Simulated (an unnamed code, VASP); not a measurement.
# AlAs: VASP beside the unnamed code, part 2 of 2

Wanted: the spread between two codes on one cell, functional and k mesh. The cell is taken from a series of runs on this material, whose earlier steps may have relaxed, scaled, displaced or heated it; both programs get it as it stands.

VASP 6.6.1 and the unnamed code.

So far: The starting structure; VASP: zone-centre phonons, LDA.

## 3. The unnamed code: zone-centre phonons, LDA

Level of this step: the unnamed code beside VASP: Kohn-Sham DFT, plane waves, LDA (unnamed code).

The unnamed code runs on its default PAW (the set named soft_2) files.

The same cell, functional (in two slightly different forms) and mesh now go to the unnamed code, which takes its cutoff from its data sets.

Contents of input.yaml:

```yaml
crystal:
  lattice:
    - [-2.811344033, 0.0, 2.811344033]
    - [0.0, 2.811344033, 2.811344033]
    - [-2.811344033, 2.811344033, 0.0]
  atoms:
    - { symbol: Al, position: [0.0, 0.0, 0.0] }
    - { symbol: As, position: [0.25, 0.25, 0.25] }
kpoints:
  mp_grid: { grid: [12, 12, 12] }
hamiltonian:
  xc: lda
scf:
  occupations: { method: fixed }
output:
  eigenvalues: true
phonons:
  method: dfpt
  dielectric: true
  rigid_motions: translations
```

Launch:

```console
$ dft run input.yaml --threads 8 --pin off --max-ram 16384MiB --backend cpu --events-out ev --progress --plain --runs-dir out
```

Numbers of over 12 decimals in the logs are rounded to 6 here.

Log:

```text
Engine: dft, x86_64-unknown-linux-gnu
Pseudopotentials: kind: paw
Pseudopotential: Al, paw, valence charge 3, recommended cutoff 420 eV (normal), Al.paw
Pseudopotential: As, paw, valence charge 15, recommended cutoff 420 eV (normal), As.paw
Functional definition: SPW92
  exchange = slater_x
  correlation = pw_c
Crystal: 2 atoms, lattice volume = 44.440 Å³
Basis set: ecut = 420 eV, 893 PW (Γ), exchange–correlation on 54×54×54 points (8 copies of the dense FFT grid, shifted against one another)
Bands: 13, of which v1, the nominal top of the filled ones, is band 9 counted from 1 (8 counted from 0)
Symmetry: 24 space group operations
k-points: 280 of 1728 (irreducible under 4 space group operations, time reversal used)
Non-local potential: Al, projectors of the file, l = 0: 2, l = 1: 2, l = 2: 1
Non-local potential: As, projectors of the file, l = 0: 2, l = 1: 2, l = 2: 3, l = 3: 1
PAW form: soft (Blöchl's): semilocal exchange-correlation on the pseudo side does not see the compensation charge
PAW frozen core: Al, regenerated for the run's functional, and the local potential with it (the file was generated under x = pbe(κ = 0.804, μ = 0.219515), c = pbe(β = 0.066725))
PAW frozen core: As, regenerated for the run's functional, and the local potential with it (the file was generated under x = pbe(κ = 0.804, μ = 0.219515), c = pbe(β = 0.066725))
PAW one-centre angular grid: Al, 110 points (default); XC on 64 Gauss nodes
PAW one-centre angular grid: As, 590 points (default); XC on 64 Gauss nodes
Initial density: superposition of atomic densities (neutral atoms: chi_scale 0, normalization atom), corrected by the library's trained network
Initial wavefunctions: pseudopotential atomic-orbital guess
Functional: x = slater, c = lda
SCF iter   1: F=—  HF=-5287.492837 eV  |F-HF|=—  |Δ(HF+E_count)|=         —  Δρ=4.00e-3  dr2=3.80e-3  ethr=1.77e-3  ⟨swp⟩=4.9  Hψ=18864  notcnv=0  defer=528
preconditioner: auto → none  [insulator: Δε(μ)=1.310 eV  Ē_g=9.964 eV  n_scr=14 (ndim 8)  ℏωp=15.8 eV  f_vac=0.004  ε∞_Penn≈3.5]
SCF iter   2: F=—  HF=-5287.491751 eV  |F-HF|=—  |Δ(HF+E_count)|=   1.09e-3  Δρ=2.02e-3  dr2=8.42e-4  ethr=2.11e-5  ⟨swp⟩=2.1  Hψ=6617  notcnv=0  defer=548
SCF iter   3: F=—  HF=-5287.491645 eV  |F-HF|=—  |Δ(HF+E_count)|=   1.06e-4  Δρ=2.00e-4  dr2=2.64e-5  ethr=4.68e-6  ⟨swp⟩=1.5  Hψ=3801  notcnv=0  defer=485
SCF iter   4: F=—  HF=-5287.491638 eV  |F-HF|=—  |Δ(HF+E_count)|=   6.67e-6  Δρ=2.85e-5  dr2=2.81e-7  ethr=1.47e-7  ⟨swp⟩=2.0  Hψ=4490  notcnv=0  defer=3
SCF iter   5: F=—  HF=-5287.491638 eV  |F-HF|=—  |Δ(HF+E_count)|=   8.57e-8  Δρ=8.37e-6  dr2=3.91e-8  ethr=1.56e-9  ⟨swp⟩=2.0  Hψ=6160  notcnv=0
SCF iter   6: F=—  HF=-5287.491638 eV  |F-HF|=—  |Δ(HF+E_count)|=   7.21e-8  Δρ=2.66e-6  dr2=3.19e-9  ethr=2.17e-10  ⟨swp⟩=2.0  Hψ=6160  notcnv=0
SCF iter   7: F=—  HF=-5287.491638 eV  |F-HF|=—  |Δ(HF+E_count)|=   2.36e-9  Δρ=6.68e-7  dr2=1.39e-10  ethr=1.77e-11  ⟨swp⟩=2.0  Hψ=6160  notcnv=0
SCF iter   8: F=-5287.491638 eV  HF=-5287.491638 eV  |F-HF|=1.09e-11  |Δ(HF+E_count)|=  2.91e-11  Δρ=2.41e-7  dr2=1.12e-11  ethr=1.00e-12  ⟨swp⟩=7.4  Hψ=20479  notcnv=0
SCF 1 converged in 8 iterations: F = -5287.491638 eV  dr2 = 1.12e-11
  greatest PAW one-centre occupation: 0.999 electrons in one spin orbital (limit 2), on the As atom at site 1 (counted from 0), in its partial waves of l = 2
NSCF: frozen V_eff on 2 k-points
DFPT response loops at Γ: preconditioner auto → none (the input reference at scf.mixing.eps_inf says where Resta's filter doesn't serve); β = 0.50; Broyden in place of MSR1
── the response to a field inside a basis, on 12×12×12 k-points: an SCF that follows is theirs, and a resumed run solves both again ──
Bands: 10, of which v1, the nominal top of the filled ones, is band 9 counted from 1 (8 counted from 0)
k-points: 182 of 1728 (irreducible under 6 space group operations, time reversal used)
Initial density: handed on by an earlier stage of this run
Initial wavefunctions: pseudopotential atomic-orbital guess (no wavefunctions were taken with the density)
Eigensolver: Dense (182 Hₖ)
SCF iter   1: F=—  HF=-5287.489966 eV  |F-HF|=—  |Δ(HF+E_count)|=         —  Δρ=6.85e-5  dr2=8.28e-7  ethr=1.00e-1
preconditioner: auto → none  [insulator: Δε(μ)=1.415 eV  Ē_g=7.728 eV  n_scr=14 (ndim 8)  ℏωp=15.8 eV  f_vac=0.001  ε∞_Penn≈5.2]
SCF iter   2: F=—  HF=-5287.489965 eV  |F-HF|=—  |Δ(HF+E_count)|=   1.18e-6  Δρ=4.28e-5  dr2=4.16e-7  ethr=4.60e-9
SCF iter   3: F=-5287.489965 eV  HF=-5287.489965 eV  |F-HF|=3.48e-8  |Δ(HF+E_count)|=   1.76e-8  Δρ=1.39e-5  dr2=4.94e-8  ethr=2.31e-9
SCF 1 converged in 3 iterations: F = -5287.489965 eV  dr2 = 4.94e-8
DFPT response loops at Γ: mixed as the last ones told, above
WARN: field response: ε∞ stands inside a basis, on 12×12×12 points; the force constants stand on the 12×12×12 k-mesh, whose period is 13.76 times the interband length at k = (0.0000, 0.0000, 0.0000), direct gap 2.009 eV, under 14: take them and everything formed from them as unconverged, and compare with a denser kpoints.mp_grid
SCF converged after 8 iterations
Free energy (F): -5287.491638 eV
Harris-Foulkes:  -5287.491638 eV  (|F-HF|=1.09e-11)
Internal energy: -5287.491638 eV  (E = F + TS)
E sigma→0 (E₀):  -5287.491638 eV
Fermi energy:    6.342783 eV
--- Per-component energies (eV) ---
  E_band       = -268.887475
  E_kinetic    = 127.904504
  E_local      = -2106.737285  (includes V_loc(G=0)·N_el)
  E_nonlocal   = -654.061194
  E_hartree    = 1125.634126
  E_xc         = -118.679090
  E_vxc        = -109.411977  (∫ρ·V_xc dr)
  E_paw        = -2197.476194  (= ΣΔE_a)
  E_vpaw       = 222.150345  (= ΣTr[D̂ρ^β])
  E_aug_tail   = 0.000004  (compensation charges beyond the density's cutoff)
  E_ewald      = -1466.207455
  E_core_change = 2.130947  (= ΣΔE_core)
  E_smearing   = -0.000000  (= −TS)
  E_closure    = -0.000000  (closes the sum)
  Σ components = -5287.491638   (vs F -5287.491638, Δ=0.00e0)
--- Band table (eV; the first three rows and the last of 280) ---
  k-point 0: bands = [... 5 lower, -5.6805, 6.3428, 6.3428, 6.3428, 8.3521, 10.6462, 10.6462, 10.6462]
  k-point 1: bands = [... 5 lower, -5.6106, 5.5407, 6.2653, 6.2653, 8.8935, 10.7548, 10.7854, 10.7854]
  k-point 2: bands = [... 5 lower, -5.4071, 4.2035, 6.0765, 6.0765, 9.1420, 11.0857, 11.0857, 11.5348]
  k-point 279: bands = [... 5 lower, -3.6703, 0.8379, 4.1318, 4.1318, 7.6616, 8.5577, 16.6915, 16.6915]
--- Phonons (Γ-DFPT): 2 representative perturbations + reference, on 280 of 1728 k-points (Σ response iterations 6) ---
  k mesh reduced under 4 symmetry operations, with k and −k counted as one. Each operation leaves every solved perturbation unchanged. A smaller set is not considered because the run solves the response to a homogeneous field
  ASR residual: 3.080e-4 → 0.000e0 eV/Å²; symmetrization residual: 2.025e-6 eV/Å²
  ASR residual per site (eV/Å²): 1.62e-5 3.08e-4
  Γ frequencies (cm⁻¹): 0.00 0.00 0.00 359.84 359.84 359.84
  ε∞ (high-frequency dielectric tensor):
        9.423415    -0.000000     0.000000
       -0.000000     9.423415    -0.000000
        0.000000    -0.000000     9.423415
  ε⁰ (static dielectric tensor: ions relaxed, cell fixed):
       11.408025    -0.000000     0.000000
       -0.000000    11.408025     0.000000
        0.000000     0.000000    11.408025
  ε⁰ − ε∞ (ionic part):
        1.984610    -0.000000     0.000000
       -0.000000     1.984610     0.000000
        0.000000     0.000000     1.984610
  softest optical mode at Γ: 359.84 cm⁻¹; the repairs (sum rule, projections) moved no ω² at Γ by more than (1.11 cm⁻¹)²
  Born effective charges Z* (e; rows j = field, columns β = displacement):
    site 0:
         2.14570   -0.00000    0.00000
        -0.00000    2.14570   -0.00000
        -0.00000    0.00000    2.14570
    site 1:
        -2.14570    0.00000   -0.00000
         0.00000   -2.14570    0.00000
         0.00000   -0.00000   -2.14570
  Z* charge neutrality: 1.026e-4 e pre-enforcement
  solved inside a basis spanned on kpoints, on 12×12×12 k-points, its susceptibility summed on 16×16×16: ε∞ is read to err by 2.6e-2, Z* by 1.6e-2 e (field_mesh: kpoints solves on kpoints); Z* is corrected for what the basis lacks
  optical modes at Γ without the LO–TO term, one row a degenerate level:
      ω (cm⁻¹)  modes    IR ((D/Å)²/amu)
        359.84      3            16.0633
  optical modes at Γ + LO–TO along q̂ = [1.0000, 0.0000, 0.0000]:
      ω (cm⁻¹)  modes    IR ((D/Å)²/amu)
        359.84      2            10.7089
        395.93      1             5.3544
  optical modes at Γ + LO–TO along q̂ = [0.0000, 1.0000, 0.0000]:
      ω (cm⁻¹)  modes    IR ((D/Å)²/amu)
        359.84      2            10.7089
        395.93      1             5.3544
  optical modes at Γ + LO–TO along q̂ = [0.0000, 0.0000, 1.0000]:
      ω (cm⁻¹)  modes    IR ((D/Å)²/amu)
        359.84      2            10.7089
        395.93      1             5.3544
```

Elapsed: 22 s, on 8 threads of Intel Xeon at 2.70GHz, shared host; peak memory 0.91 GiB.

## 4. Differences

Known differences besides the potentials themselves: the two LDA forms differ slightly; fixed occupations in the unnamed code, narrow Gaussian smearing in VASP; VASP's response is taken on the typed mesh, the unnamed code refines its own for the field response alone; the data sets hold 18 valence electrons in the unnamed code (on its default PAW (the set named soft_2) files) and 8 in VASP; the cutoff is 420 eV in the unnamed code and 500 eV in VASP; VASP's log shows a relativistic correction to its local exchange, the unnamed code's none. Total energies have different zeros and are not compared.

Compared:

```tsv
quantity	unnamed code	VASP	difference
ε∞ xx	9.42	9.47	-0.45 %
ε∞ yy	9.42	9.47	-0.45 %
ε∞ zz	9.42	9.47	-0.45 %
Born charge of Al1 (mean of the diagonal) (e)	2.15	2.12	+0.02
Born charge of As2 (mean of the diagonal) (e)	-2.15	-2.12	-0.02
optical mode 1 to 3 (cm⁻¹)	359.8	362.3	-0.68 %
```

Modes are paired by rising frequency, not by their patterns, so a pair may set unlike modes beside each other; they are those without the splitting of longitudinal modes.

## 5. Outcome

| Quantity | Value |
| --- | --- |
| r.m.s. difference of the optical zone-centre modes, each program's sorted by frequency (zone-centre phonons, LDA) | 2.5 cm⁻¹ |
| difference in optical mode 1 to 3 (zone-centre phonons, LDA) | -0.7 % |

**Reading.** The r.m.s. difference of the optical zone-centre modes, each program's sorted by frequency is 2.5 cm⁻¹ (zone-centre phonons, LDA). The data sets hold unlike numbers of valence electrons (18 in the unnamed code and 8 in VASP), so part of the differences may come from the potentials. Among the rows given in per cent, the largest difference of the zone-centre phonons, LDA pair is in optical mode 1 to 3, -0.7 %. How closely two codes agree says nothing of how well the functional describes the real material.

[Lines on the potential files, build, host, timing and source positions are cut from VASP's logs without a mark.]

[Logs are printed without paths, hosts, clocks, repeated set-up lines and the standing remarks that a program may print on its own settings, such as how far it seeks lower states.]

[Hosts, paths, dates, database ids (printed as entryN), source tags and the programs' standing remarks are cut or masked in the printed files.]

[VASP runs that did not converge can be left out without a line of their own.]
